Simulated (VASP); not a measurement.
# LiBH4 (P1) in VASP: a series of runs, part 2 of 3

VASP 6.6.1. The steps go on from the part before.

## Step 3: Single point, PBEsol

Contents of INCAR:

```
ALGO = Normal
EDIFF = 1E-7
ENCUT = 520
GGA = PS
ISIF = 2
ISMEAR = -1
LASPH = T
LCHARG = T
LELF = T
LREAL = Auto
LVHAR = T
LWAVE = F
NBANDS = 38
NELM = 100
PREC = Accurate
SIGMA = 0.05
```

Contents of KPOINTS:

```
k-points
0
Gamma
  2 2 2
```

Contents of POSCAR:

```
LiBH4
1.0
   -4.1133730000     -4.1211670000      0.0000000000
    4.1139070000     -4.1211670000      0.0000000000
   -0.0107130000     -0.0193140000      5.1173090000
Li B H
4 4 16
Direct
    0.7272269398      0.4576312481      0.8958028526
    0.2035723725      0.4258859188      0.0826997158
    0.6891256472      1.1135871468      0.1925816870
    0.5661944858     -0.2546921811      0.4994812703
    0.2324085027      0.5476595817      0.6942711492
    0.8648612706      0.4999640489      0.3741810393
    0.6010886942     -0.0052062077      0.8009092279
    0.2129802420      1.0869970616      0.2835474661
    0.9010371069      0.6939899976      0.3741810393
    0.6785741291      0.4656527713      0.2355730326
    0.1582359257      1.1889659959      0.4585222428
    0.7798679146     -0.0094575764      0.7098652827
    0.3987580174      0.5178688327      0.8143147111
    0.1912017430      0.7307779794      0.7904935973
    0.0923029379      0.3982872858      0.7505311874
    1.0073883235      0.3770324718      0.2625403313
    0.2658399005     -0.1151415513      0.3752167399
    0.4137019856      0.1111884308      0.1314558101
    0.7976327100      0.3689485497      0.5655902350
    0.2575389635      0.5458435591      0.4569980042
    0.6251651738      0.8587086162      0.9997051185
    0.5901431576      0.2073464816      0.8704575002
    0.4537472496      0.9150412506      0.6779539793
    0.0583090787      1.1303134467      0.1547102198
```

Potentials or basis: VASP PAW PBE potentials, release 64 (Li_sv, B, H).

On the command line:

```bash
cat potpaw_PBE.64/Li_sv/POTCAR potpaw_PBE.64/B/POTCAR potpaw_PBE.64/H/POTCAR > POTCAR
mpirun -np 1 vasp_std > vasp.out
```

OUTCAR:

```text
EDIFF = 1E-7
   ENCUT = 520
   GGA = PS
   ISIF = 2
   ISMEAR = -1
   LASPH = T
   LREAL = Auto
   NELM = 100
   PREC = Accurate

 ion  position               nearest neighbor table
   1  0.727  0.458  0.896-  22 1.67   3 2.52
   2  0.204  0.426  0.083-  16 1.49   5 2.12   8 2.22
   3  0.689  0.114  0.193-  18 1.64   7 2.18   1 2.52
   4  0.566  0.745  0.499-  23 1.49   7 2.13   6 2.34
   5  0.232  0.548  0.694-  13 1.16  14 1.20  20 1.22  15 1.23   2 2.12
   6  0.865  0.500  0.374-   9 1.15  16 1.23  19 1.30  10 1.31   4 2.34
   7  0.601  0.995  0.801-  12 1.14  23 1.16  22 1.29  21 1.30   4 2.13   3 2.18
   8  0.213  0.087  0.284-  11 1.12  24 1.15  17 1.30  18 1.41   2 2.22
   9  0.901  0.694  0.374-   6 1.15
  10  0.679  0.466  0.236-   6 1.31
  11  0.158  0.189  0.459-   8 1.12
  12  0.780  0.991  0.710-   7 1.14
  13  0.399  0.518  0.814-   5 1.16
  14  0.191  0.731  0.790-   5 1.20
  15  0.092  0.398  0.751-   5 1.23
  16  0.007  0.377  0.263-   6 1.23   2 1.49
  17  0.266  0.885  0.375-   8 1.30
  18  0.414  0.111  0.131-   8 1.41   3 1.64
  19  0.798  0.369  0.566-   6 1.30
  20  0.258  0.546  0.457-   5 1.22
  21  0.625  0.859  1.000-   7 1.30
  22  0.590  0.207  0.870-   7 1.29   1 1.67
  23  0.454  0.915  0.678-   7 1.16   4 1.49
  24  0.058  0.130  0.155-   8 1.15

  LATTYP: Found a triclinic cell.
 ALAT       =     5.8227016821
 B/A-ratio  =     0.8788629301
 C/A-ratio  =     1.0000647895
 COS(alpha) =     0.0011921274
 COS(beta)  =     0.0018280944
 COS(gamma) =     0.0041501978

  Lattice vectors:

 A1 = (   4.1133730000,   4.1211670000,   0.0000000000)
 A2 = (   0.0107130000,   0.0193140000,  -5.1173090000)
 A3 = (  -4.1139070000,   4.1211670000,   0.0000000000)

Analysis of symmetry for initial positions (statically):
=====================================================================
 Subroutine PRICEL returns:
 Original cell was already a primitive cell.

 Routine SETGRP: Setting up the symmetry group for a
 triclinic supercell.

 Subroutine GETGRP returns: Found  1 space group operations
 (whereof  1 operations were pure point group operations)
 out of a pool of  2 trial point group operations.

The static configuration has the point symmetry C_1 .

Analysis of symmetry for dynamics (positions and initial velocities):
=====================================================================
 Subroutine PRICEL returns:
 Original cell was already a primitive cell.

 Routine SETGRP: Setting up the symmetry group for a
 triclinic supercell.

 Subroutine GETGRP returns: Found  1 space group operations
 (whereof  1 operations were pure point group operations)
 out of a pool of  2 trial point group operations.

The dynamic configuration has the point symmetry C_1 .

 Subroutine INISYM returns: Found  1 space group operations
 (whereof  1 operations are pure point group operations),
 and found     1 'primitive' translations

----------------------------------------------------------------------------------------

                                     Primitive cell

  volume of cell :     173.5075

[... 88 lines left out ...]
            Coordinates               Weight
  0.000000  0.000000  0.000000      1.000000
  0.500000  0.000000 -0.000000      1.000000
  0.000000  0.500000 -0.000000      1.000000
  0.500000  0.500000  0.000000      1.000000
  0.000000  0.000000  0.500000      1.000000
  0.500000  0.000000  0.500000      1.000000
  0.000000  0.500000  0.500000      1.000000
  0.500000  0.500000  0.500000      1.000000
   k-points           NKPTS =      8   k-points in BZ     NKDIM =      8   number of bands    NBANDS=     38
   number of dos      NEDOS =    301   number of ions     NIONS =     24
   total plane-waves  NPLWV =  92160
   dimension x,y,z NGX =    48 NGY =   48 NGZ =   40
   dimension x,y,z NGXF=    96 NGYF=   96 NGZF=   80
   ions per type =               4   4  16
   NGX,Y,Z   is equivalent  to a cutoff of  13.70, 13.70, 12.99 a.u.
   NGXF,Y,Z  is equivalent  to a cutoff of  27.41, 27.41, 25.99 a.u.
 SYSTEM =  unknown system
   PREC   = accura    normal or accurate (medium, high low for compatibility)
   ISTART =      0    job   : 0-new  1-cont  2-samecut
   ICHARG =      2    charge: 1-file 2-atom 10-const
   ISPIN  =      1    spin polarized calculation?
   LNONCOLLINEAR =      F non collinear calculations
   LSORBIT =      F    spin-orbit coupling
   LASPH  =      T    aspherical Exc in radial PAW
   ENCUT  =  520.0 eV  38.22 Ry    6.18 a.u.  10.83 10.83  9.51*2*pi/ulx,y,z
   NELM   =    100;   NELMIN=  2; NELMDL= -5     # of ELM steps
   EDIFF  = 0.1E-06   stopping-criterion for ELM
   LREAL  =      T    real-space projection
   EDIFFG = 0.1E-05   stopping-criterion for IOM
   NSW    =      0    number of steps for IOM
   IBRION =     -1    ionic relax: 0-MD 1-quasi-New 2-CG
   NFREE  =      0    steps in history (QN), initial steepest desc. (CG)
   ISIF   =      2    stress and relaxation
   ISYM   =      2    0-nonsym 1-usesym 2-fastsym
   POTIM  = 0.5000    time-step for ionic-motion
   TEBEG  =    0.0;   TEEND  =   0.0 temperature during run
   PSTRESS=    0.0 pullay stress
   NELECT =      40.0000    total number of electrons
   NUPDOWN=      -1.0000    fix difference up-down
   EMIN   =  10.00;   EMAX   =-10.00  energy-range for DOS
   EFERMI =   0.00;   METHOD = LEGACY
   ISMEAR =    -1;   SIGMA  =   0.05  broadening in eV -4-tet -1-fermi 0-gaus
   EFERMI_NEDOS =   21; number of points for ismear=-14 and -15
   IALGO  =     38    algorithm
   IMIX   =      4    mixing-type and parameters
     AMIX     =   0.40;   BMIX     =  1.00
     AMIX_MAG =   1.60;   BMIX_MAG =  1.00
  volume/ion in A,a.u.               =       7.23        48.79
  Fermi-wavevector in a.u.,A,eV,Ry     =   1.003819  1.896943 13.709948  1.007653
  Thomas-Fermi vector in A             =   2.136395
   LORBIT       =      0    0 simple, 1 ext, 2 COOP (PROOUT), +10 PAW based schemes
   GGA     = PS    functional components
   LHFCALC =     F    Hartree Fock is set to
   AEXX    =    0.0000 exact exchange contribution
   IVDW    =     0    specifies the selected vdW correction
   LEPSILON=     F    determine dielectric tensor
   LRPA    =     F    only Hartree local field effects (RPA)
 non-spin polarized calculation
  energy-cutoff  :      520.00
  volume of cell :      173.51
 maximum number of plane-waves:      4680
 NGX is ok and might be reduce to    48
   NGX = 21   NGY = 21   NGZ = 19

 number of electron      39.9999994 magnetization

 Free energy of the ion-electron system (eV)
  ---------------------------------------------------
  ext. energy  EPLUGINS =         0.00000000
  ---------------------------------------------------
  free energy    TOTEN  =       -90.06971875 eV

  energy without entropy =      -90.06971875  energy(sigma->0) =      -90.06971875

 E-fermi :   0.2495     XC(G=0):  -8.3766

 val. band max:       -0.8798381972   @ k =   0.5000   0.5000   0.5000
 cond. band min:       3.0835583963   @ k =   0.5000   0.5000   0.0000
 fundamental gap:      3.9633965935
 Fermi energy:         0.2494797585

 k-point     1 :       0.0000    0.0000    0.0000
  band No.  band energies     occupation
      1     -45.7935      2.00000
      2     -45.5201      2.00000
      3     -45.3027      2.00000
      4     -44.8003      2.00000
      5     -10.3755      2.00000
      6      -8.9809      2.00000
[... 269 lines left out ...]
     31       7.3379      0.00000
     32       7.8140      0.00000
 [bands above 32 left out]

------------------------ aborting loop because EDIFF is reached ----------------------------------------

  FORCE on cell =-STRESS in cart. coord.  units (eV):
  Direction    XX          YY          ZZ          XY          YZ          ZX
  --------------------------------------------------------------------------------------
  -------------------------------------------------------------------------------------
  Total        9.1932799      6.3704253      7.8728240      0.4102030     -3.2088008      0.4564927
  in kB       84.8912505     58.8248569     72.6980880      3.7878366    -29.6302422      4.2152789
  external PRESSURE =      72.1380651 kB  Pullay stress =       0.0000000 kB

 VOLUME and BASIS-vectors are now :
 -----------------------------------------------------------------------------
  energy-cutoff  :      520.00
  volume of cell :      173.51
      direct lattice vectors                 reciprocal lattice vectors
    -4.113373000 -4.121167000  0.000000000    -0.121546854 -0.121332732 -0.000712396
     4.113907000 -4.121167000  0.000000000     0.121546854 -0.121316983 -0.000203424
    -0.010713000 -0.019314000  5.117309000     0.000000000  0.000000000  0.195415207

 POSITION                                       TOTAL-FORCE (eV/Angst)
 -----------------------------------------------------------------------------------
     -1.11830     -4.90030      4.58410         0.196967     -0.845301     -0.363323
      0.91380     -2.59570      0.42320        -0.589053     -0.774971     -0.258258
     -2.36941     -3.31183      0.98550        -0.317690     -0.563950      0.727125
      0.73181     -5.41457      2.55600        -0.806915      0.767538     -0.973569
      1.28960     -3.22820      3.55280         0.938649      0.363874     -0.279596
     -1.50470     -5.63190      1.91480        -0.597211      3.512616     -0.859519
[... 16 lines left out ...]
      1.89070     -5.65410      3.46930         1.779666      0.151878      0.413924
      0.29459     -0.78033      0.79170         0.333196      1.706442     -2.112696
 -----------------------------------------------------------------------------------
    total drift:                               -0.000910      0.003287      0.000369

  FREE ENERGIE OF THE ION-ELECTRON SYSTEM (eV)
  ---------------------------------------------------
  free  energy   TOTEN  =       -90.0697187461 eV

  energy  without entropy=      -90.0697187460  energy(sigma->0) =      -90.06971875
```

It took 1.8 min on 1 thread of Intel Xeon Platinum 8259CL at 2.50GHz (Skylake/Cascade Lake), shared host; peak memory 0.3 GiB.

Results:

- Free energy: -90.0697 eV
- Largest force: 5.327 eV/Å
- Band gap on the k mesh: 3.96 eV (least direct gap 4.04 eV)

Forces in eV/Å, atoms in the order of the input:
```
Li   0.197 -0.845 -0.363
Li  -0.589 -0.775 -0.258
Li  -0.318 -0.564  0.727
Li  -0.807  0.768 -0.974
B    0.939  0.364 -0.280
B   -0.597  3.513 -0.860
B   -0.047 -0.793  2.028
B   -5.246 -0.606 -0.705
H    1.053 -1.237  0.430
H    0.163 -0.224  0.195
H    0.451 -1.221  2.114
H   -1.721 -1.149 -1.478
H   -1.986 -0.897  0.730
H    0.927  0.241 -0.058
H   -0.234 -0.130  0.190
H    1.834  0.628  1.035
H    1.250  0.034 -1.018
H    2.533  1.473  1.600
H    0.433 -1.052 -0.970
H   -0.165 -0.484  0.542
H    0.456 -0.299 -0.517
H   -0.640  1.394 -0.413
H    1.780  0.152  0.414
H    0.333  1.706 -2.113
```

Caveat: the k points lie up to 0.61 Å⁻¹ apart; the cutoff is under 1.25 times the usual one of these potentials, so pressure, stress and relaxed cells hold a basis-set (Pulay) error; the atoms stand as in a frame of molecular dynamics; the PAW data sets were made with another functional, which shifts forces and pressure a little.

(Continued in part 3 of 3.)
